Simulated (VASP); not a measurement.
# Si32B (a cell with a defect) in VASP: single point with LDA

Aim: the single point of Si32B (a cell with a defect) with LDA.

All numbers are computed with VASP 6.6.1; they aren't measurements. Logs are shortened: lines on timing, memory, paths and dates and some standing lists are left out, and cuts for length are marked.

### 1 The cell of the first run

The cell holds a defect, 33 atoms: a = 9.474 Å, b = 9.474 Å, c = 9.474 Å, α = 109.47°, β = 109.47°, γ = 109.47°.

### 2 Single point, LDA

INCAR

```
ALGO = Normal ; EDIFF = 1E-6
ENCUT = 420 ; GGA = CA
GGA_COMPAT = F ; ISIF = 2
ISMEAR = -1 ; LASPH = T
LCHARG = F ; LREAL = Auto
LWAVE = F ; NBANDS = 88
NELECT = 130.0 ; NELM = 120
PREC = Accurate ; SIGMA = 0.01
```

KPOINTS

```
Automatic mesh
0
Gamma
  1 1 1
  0.25 0.25 0.25
```

POSCAR

```
Si32B
1.0
   -5.4697269702      5.4697269702      5.4697269702
    5.4697269702     -5.4697269702      5.4697269702
    5.4697269702      5.4697269702     -5.4697269702
Si B
32 1
Direct
   -0.0107432381     -0.0099421260      0.2429824410
    0.0027433851      0.2547033943      0.0063696270
   -0.0057222735      0.5021857874      0.7538051194
    0.0045362403      0.7515024413      0.4997948908
    0.2539149978      0.0035699752      0.0063917456
    0.2459954070      0.2468034632      0.7564097996
    0.2130012881      0.4882458719      0.4998776326
    0.2473572238      0.7410354179      0.2458162013
    0.5013612934     -0.0049468708      0.7537639403
    0.4873891438      0.2140043382      0.4998801692
    0.5203790647      0.5211348847      0.2539236529
    0.4961074799      0.7481060713     -0.0068073223
    0.7506682596      0.0054362900      0.4998005418
    0.7402267570      0.2481477265      0.2457740681
    0.7472996061      0.4969209335     -0.0068265602
    0.7660567848      0.7667989719      0.7453863463
   -0.0024519311     -0.0016186254      0.4997255128
   -0.0173452930      0.2373247463      0.2421416719
   -0.0035319613      0.4972957339     -0.0002293142
    0.0119549413      0.7564904331      0.7528018239
    0.2365391995     -0.0165388593      0.2421753464
    0.2567039562      0.2575227193      0.0155208891
    0.2403109619      0.4949656547      0.7574542239
    0.2527941671      0.7494356628      0.4998269931
    0.4964736262     -0.0027276161     -0.0002490113
    0.4941505860      0.2410967240      0.7574272016
    0.4264736708      0.4274666447      0.4993495118
    0.5026892312      0.7597547412      0.2467825705
    0.7556796446      0.0127191913      0.7527850058
    0.7485875759      0.2536914135      0.4998282305
    0.7589614215      0.5034862588      0.2467602925
    0.7408083408      0.7416264397     -0.0160095480
    0.5994455058      0.6002372605      0.4996440459
```

Potentials or basis: VASP PAW LDA potentials, release 64 (Si, B).

The run is started by

```bash
$ cat potpaw_LDA.64/Si/POTCAR potpaw_LDA.64/B/POTCAR > POTCAR
$ mpirun -np 1 vasp_std > vasp.out
```

OUTCAR:

```text
EDIFF = 1E-6
   ENCUT = 420
   GGA = CA
   ISIF = 2
   ISMEAR = -1
   LASPH = T
   LREAL = Auto
   NELECT = 130.0
   NELM = 120
   PREC = Accurate

 ion  position               nearest neighbor table
   1  0.989  0.990  0.243-  18 2.37  21 2.37  17 2.38  32 2.39
   2  0.003  0.255  0.006-  19 2.34  29 2.35  18 2.36  22 2.37
   3  0.994  0.502  0.754-  19 2.34  23 2.34  20 2.36  30 2.36
   4  0.005  0.752  0.500-  24 2.36  20 2.36  31 2.36  17 2.36
   5  0.254  0.004  0.006-  25 2.34  20 2.35  21 2.36  22 2.37
   6  0.246  0.247  0.756-  23 2.37  26 2.37  17 2.38  22 2.39
   7  0.213  0.488  0.500-  27 2.28  23 2.34  18 2.34  24 2.38
   8  0.247  0.741  0.246-  19 2.34  21 2.34  28 2.36  24 2.36
   9  0.501  0.995  0.754-  25 2.34  26 2.34  29 2.36  24 2.36
  10  0.487  0.214  0.500-  27 2.28  26 2.34  21 2.34  30 2.38
  11  0.520  0.521  0.254-  33 1.96  31 2.34  28 2.34  22 2.43  27 3.04
  12  0.496  0.748  0.993-  25 2.34  28 2.35  23 2.36  32 2.37
  13  0.751  0.005  0.500-  30 2.36  29 2.36  28 2.36  17 2.36
  14  0.740  0.248  0.246-  25 2.34  18 2.34  31 2.36  30 2.36
  15  0.747  0.497  0.993-  19 2.34  31 2.35  26 2.36  32 2.37
  16  0.766  0.767  0.745-  33 1.96  20 2.34  29 2.34  32 2.43  27 3.04
  17  0.998  0.998  0.500-   4 2.36  13 2.36   6 2.38   1 2.38
  18  0.983  0.237  0.242-  14 2.34   7 2.34   2 2.36   1 2.37
  19  0.996  0.497  1.000-  15 2.34   3 2.34   2 2.34   8 2.34
  20  0.012  0.756  0.753-  16 2.34   5 2.35   4 2.36   3 2.36
  21  0.237  0.983  0.242-   8 2.34  10 2.34   5 2.36   1 2.37
  22  0.257  0.258  0.016-   2 2.37   5 2.37   6 2.39  11 2.43
  23  0.240  0.495  0.757-   7 2.34   3 2.34  12 2.36   6 2.37
  24  0.253  0.749  0.500-   4 2.36   9 2.36   8 2.36   7 2.38
  25  0.496  0.997  1.000-  12 2.34   5 2.34   9 2.34  14 2.34
  26  0.494  0.241  0.757-  10 2.34   9 2.34  15 2.36   6 2.37
  27  0.426  0.427  0.499-  33 1.89   7 2.28  10 2.28  11 3.04  16 3.04
  28  0.503  0.760  0.247-  11 2.34  12 2.35  13 2.36   8 2.36
  29  0.756  0.013  0.753-  16 2.34   2 2.35  13 2.36   9 2.36
  30  0.749  0.254  0.500-  13 2.36   3 2.36  14 2.36  10 2.38
  31  0.759  0.503  0.247-  11 2.34  15 2.35   4 2.36  14 2.36
  32  0.741  0.742  0.984-  12 2.37  15 2.37   1 2.39  16 2.43
  33  0.599  0.600  0.500-  27 1.89  11 1.96  16 1.96

  LATTYP: Found a body centered cubic cell.
 ALAT       =    10.9394539404

  Lattice vectors:

 A1 = (  -5.4697269702,   5.4697269702,   5.4697269702)
 A2 = (   5.4697269702,  -5.4697269702,   5.4697269702)
 A3 = (   5.4697269702,   5.4697269702,  -5.4697269702)

Analysis of symmetry for initial positions (statically):
=====================================================================
 Subroutine PRICEL returns:
 Original cell was already a primitive cell.

 Routine SETGRP: Setting up the symmetry group for a
 body centered cubic supercell.

 Subroutine GETGRP returns: Found  1 space group operations
 (whereof  1 operations were pure point group operations)
 out of a pool of 48 trial point group operations.

The static configuration has the point symmetry C_1 .

Analysis of symmetry for dynamics (positions and initial velocities):
=====================================================================
 Subroutine PRICEL returns:
 Original cell was already a primitive cell.

 Routine SETGRP: Setting up the symmetry group for a
 body centered cubic supercell.

 Subroutine GETGRP returns: Found  1 space group operations
 (whereof  1 operations were pure point group operations)
 out of a pool of 48 trial point group operations.

The dynamic configuration has the point symmetry C_1 .

 Subroutine INISYM returns: Found  1 space group operations
 (whereof  1 operations are pure point group operations),
 and found     1 'primitive' translations

----------------------------------------------------------------------------------------

                                     Primitive cell

  volume of cell :     654.5713

  direct lattice vectors                    reciprocal lattice vectors
    -5.469726970  5.469726970  5.469726970     0.000000000  0.091412241  0.091412241
     5.469726970 -5.469726970  5.469726970     0.091412241  0.000000000  0.091412241
     5.469726970  5.469726970 -5.469726970     0.091412241  0.091412241  0.000000000

  length of vectors
     9.473845016  9.473845016  9.473845016     0.129276431  0.129276431  0.129276431

  position of ions in fractional coordinates (direct lattice)
     0.989256762  0.990057874  0.242982441
     0.002743385  0.254703394  0.006369627
     0.994277727  0.502185787  0.753805119
     0.004536240  0.751502441  0.499794891
     0.253914998  0.003569975  0.006391746
     0.245995407  0.246803463  0.756409800
[... 25 lines left out ...]
     0.740808341  0.741626440  0.983990452
     0.599445506  0.600237261  0.499644046

  ion indices of the primitive-cell ions
   primitive index   ion index
                 1           1
                 2           2
                 3           3
                 4           4
                 5           5
                 6           6
[... 25 lines left out ...]
                32          32
                33          33

----------------------------------------------------------------------------------------

 KPOINTS: Automatic mesh

Automatic generation of k-mesh.
 Grid dimensions read from file:
 generate k-points for:    1    1    1

 Generating k-lattice:

  Cartesian coordinates                     Fractional coordinates (reciprocal lattice)
     0.000000000  0.091412241  0.091412241     1.000000000  0.000000000  0.000000000
     0.091412241  0.000000000  0.091412241     0.000000000  1.000000000  0.000000000
     0.091412241  0.091412241  0.000000000     0.000000000  0.000000000  1.000000000

  Length of vectors
     0.129276431  0.129276431  0.129276431

  Shift w.r.t. Gamma in fractional coordinates (k-lattice)
     0.250000000  0.250000000  0.250000000

 Subroutine IBZKPT returns following result:
 ===========================================

 Found      1 irreducible k-points:

 Following reciprocal coordinates:
            Coordinates               Weight
  0.250000  0.250000  0.250000      2.000000
   k-points           NKPTS =      1   k-points in BZ     NKDIM =      1   number of bands    NBANDS=     88
   number of dos      NEDOS =    301   number of ions     NIONS =     33
   total plane-waves  NPLWV = 262144
   dimension x,y,z NGX =    64 NGY =   64 NGZ =   64
   dimension x,y,z NGXF=   128 NGYF=  128 NGZF=  128
   ions per type =              32   1
   NGX,Y,Z   is equivalent  to a cutoff of  11.23, 11.23, 11.23 a.u.
   NGXF,Y,Z  is equivalent  to a cutoff of  22.46, 22.46, 22.46 a.u.
 SYSTEM =  unknown system
   PREC   = accura    normal or accurate (medium, high low for compatibility)
   ISTART =      0    job   : 0-new  1-cont  2-samecut
   ICHARG =      2    charge: 1-file 2-atom 10-const
   ISPIN  =      1    spin polarized calculation?
   LNONCOLLINEAR =      F non collinear calculations
   LSORBIT =      F    spin-orbit coupling
   LASPH  =      T    aspherical Exc in radial PAW
   ENCUT  =  420.0 eV  30.87 Ry    5.56 a.u.  15.83 15.83 15.83*2*pi/ulx,y,z
   NELM   =    120;   NELMIN=  2; NELMDL= -5     # of ELM steps
   EDIFF  = 0.1E-05   stopping-criterion for ELM
   LREAL  =      T    real-space projection
   EDIFFG = 0.1E-04   stopping-criterion for IOM
   NSW    =      0    number of steps for IOM
   IBRION =     -1    ionic relax: 0-MD 1-quasi-New 2-CG
   NFREE  =      0    steps in history (QN), initial steepest desc. (CG)
   ISIF   =      2    stress and relaxation
   ISYM   =      2    0-nonsym 1-usesym 2-fastsym
   POTIM  = 0.5000    time-step for ionic-motion
   TEBEG  =    0.0;   TEEND  =   0.0 temperature during run
   PSTRESS=    0.0 pullay stress
   NELECT =     130.0000    total number of electrons
   NUPDOWN=      -1.0000    fix difference up-down
   EMIN   =  10.00;   EMAX   =-10.00  energy-range for DOS
   EFERMI =   0.00;   METHOD = LEGACY
   ISMEAR =    -1;   SIGMA  =   0.01  broadening in eV -4-tet -1-fermi 0-gaus
   EFERMI_NEDOS =   21; number of points for ismear=-14 and -15
   IALGO  =     38    algorithm
   IMIX   =      4    mixing-type and parameters
     AMIX     =   0.40;   BMIX     =  1.00
     AMIX_MAG =   1.60;   BMIX_MAG =  1.00
  volume/ion in A,a.u.               =      19.84       133.86
  Fermi-wavevector in a.u.,A,eV,Ry     =   0.955147  1.804966 12.412679  0.912306
  Thomas-Fermi vector in A             =   2.083958
   LORBIT       =      0    0 simple, 1 ext, 2 COOP (PROOUT), +10 PAW based schemes
   GGA     = CA    functional components
   LHFCALC =     F    Hartree Fock is set to
   AEXX    =    0.0000 exact exchange contribution
   IVDW    =     0    specifies the selected vdW correction
   LEPSILON=     F    determine dielectric tensor
   LRPA    =     F    only Hartree local field effects (RPA)
 non-spin polarized calculation
  energy-cutoff  :      420.00
  volume of cell :      654.57
 maximum number of plane-waves:     12788
 NGX is ok and might be reduce to    64
   NGX = 31   NGY = 31   NGZ = 31

 number of electron     130.0000001 magnetization

 Free energy of the ion-electron system (eV)
  ---------------------------------------------------
  ext. energy  EPLUGINS =         0.00000000
  ---------------------------------------------------
  free energy    TOTEN  =      -198.06509848 eV

  energy without entropy =     -198.06509848  energy(sigma->0) =     -198.06509848

 E-fermi :   5.2873     XC(G=0):  -9.5576

 val. band max:        5.0431574325   @ k =   0.2500   0.2500   0.2500
 cond. band min:       6.1610585408   @ k =   0.2500   0.2500   0.2500
 fundamental gap:      1.1179011082
 Fermi energy:         5.2873323884

 k-point     1 :       0.2500    0.2500    0.2500
  band No.  band energies     occupation
      1      -5.6463      2.00000
      2      -5.4396      2.00000
      3      -5.4364      2.00000
      4      -5.3929      2.00000
      5      -3.9346      2.00000
      6      -3.7721      2.00000
[... 69 lines left out ...]
     76       7.2874      0.00000
     77       7.3424      0.00000
 [bands above 77 left out]

------------------------ aborting loop because EDIFF is reached ----------------------------------------

  FORCE on cell =-STRESS in cart. coord.  units (eV):
  Direction    XX          YY          ZZ          XY          YZ          ZX
  --------------------------------------------------------------------------------------
  -------------------------------------------------------------------------------------
  Total      -18.2381211    -18.2381141     -8.6941044     -2.4279321      0.0074482     -0.0148538
  in kB      -44.6409823    -44.6409651    -21.2803368     -5.9427873      0.0182308     -0.0363572
  external PRESSURE =     -36.8540947 kB  Pullay stress =       0.0000000 kB

 VOLUME and BASIS-vectors are now :
 -----------------------------------------------------------------------------
  energy-cutoff  :      420.00
  volume of cell :      654.57
      direct lattice vectors                 reciprocal lattice vectors
    -5.469726970  5.469726970  5.469726970     0.000000000  0.091412241  0.091412241
     5.469726970 -5.469726970  5.469726970     0.091412241  0.000000000  0.091412241
     5.469726970  5.469726970 -5.469726970     0.091412241  0.091412241  0.000000000

 POSITION                                       TOTAL-FORCE (eV/Angst)
 -----------------------------------------------------------------------------------
      1.33343      1.32467      9.49726        -0.002135     -0.001215      0.008833
      1.41299     -1.34331      1.37332         0.008107     -0.015977     -0.003010
      1.43150      6.81472      4.06214        -0.000188      0.013322      0.004026
      6.81944     -1.35196      1.40158         0.002605     -0.002626     -0.009938
     -1.33436      1.40428      1.37341        -0.015510      0.007949     -0.003800
      4.14177      4.13294     -1.44188         0.004587      0.006301      0.006589
[... 25 lines left out ...]
      5.38663      5.37768      2.72635         0.003220      0.004172      0.009870
      2.73725      2.72859      3.82902        -0.000393     -0.001385     -0.032941
 -----------------------------------------------------------------------------------
    total drift:                                0.000918     -0.002764     -0.007300

  FREE ENERGIE OF THE ION-ELECTRON SYSTEM (eV)
  ---------------------------------------------------
  free  energy   TOTEN  =      -198.0650984796 eV

  energy  without entropy=     -198.0650984796  energy(sigma->0) =     -198.06509848
```

Wall time 1.9 min (1 thread of Intel Xeon 8481C, shared host); peak memory 0.41 GiB.

What came out:

| Item | Value |
| --- | --- |
| Free energy | -198.0651 eV |
| Largest force | 0.088 eV/Å |

Forces on the atoms (eV/Å):
```
Si  -0.002 -0.001  0.009
Si   0.008 -0.016 -0.003
Si   0.000  0.013  0.004
Si   0.003 -0.003 -0.010
Si  -0.016  0.008 -0.004
Si   0.005  0.006  0.007
Si  -0.046  0.032 -0.010
Si  -0.001 -0.016  0.006
Si   0.015  0.001  0.005
Si   0.032 -0.046 -0.010
Si   0.064  0.061  0.004
Si   0.015 -0.007 -0.003
Si  -0.004  0.004 -0.012
Si  -0.014  0.000  0.005
Si  -0.007  0.015 -0.003
Si  -0.054 -0.058 -0.003
Si   0.001 -0.001 -0.014
Si   0.016 -0.001  0.006
Si  -0.002  0.004  0.001
Si   0.006 -0.012 -0.004
Si  -0.001  0.015  0.008
Si  -0.010 -0.009 -0.003
Si   0.002 -0.013  0.004
Si   0.007 -0.011 -0.008
Si   0.002  0.000  0.001
Si  -0.012  0.001  0.006
Si   0.005  0.011  0.072
Si  -0.002  0.012 -0.008
Si  -0.014  0.005 -0.006
Si  -0.011  0.007 -0.008
Si   0.010 -0.003 -0.007
Si   0.003  0.004  0.010
B    0.000 -0.001 -0.033
```

Caveat: the k points lie up to 0.81 Å⁻¹ apart, too coarse for converged energies, forces and pressures; the cell carries a net charge on a neutralising background, which shifts energy and pressure; the cell is charged against a uniform background, so pressure and absolute levels hang on convention.
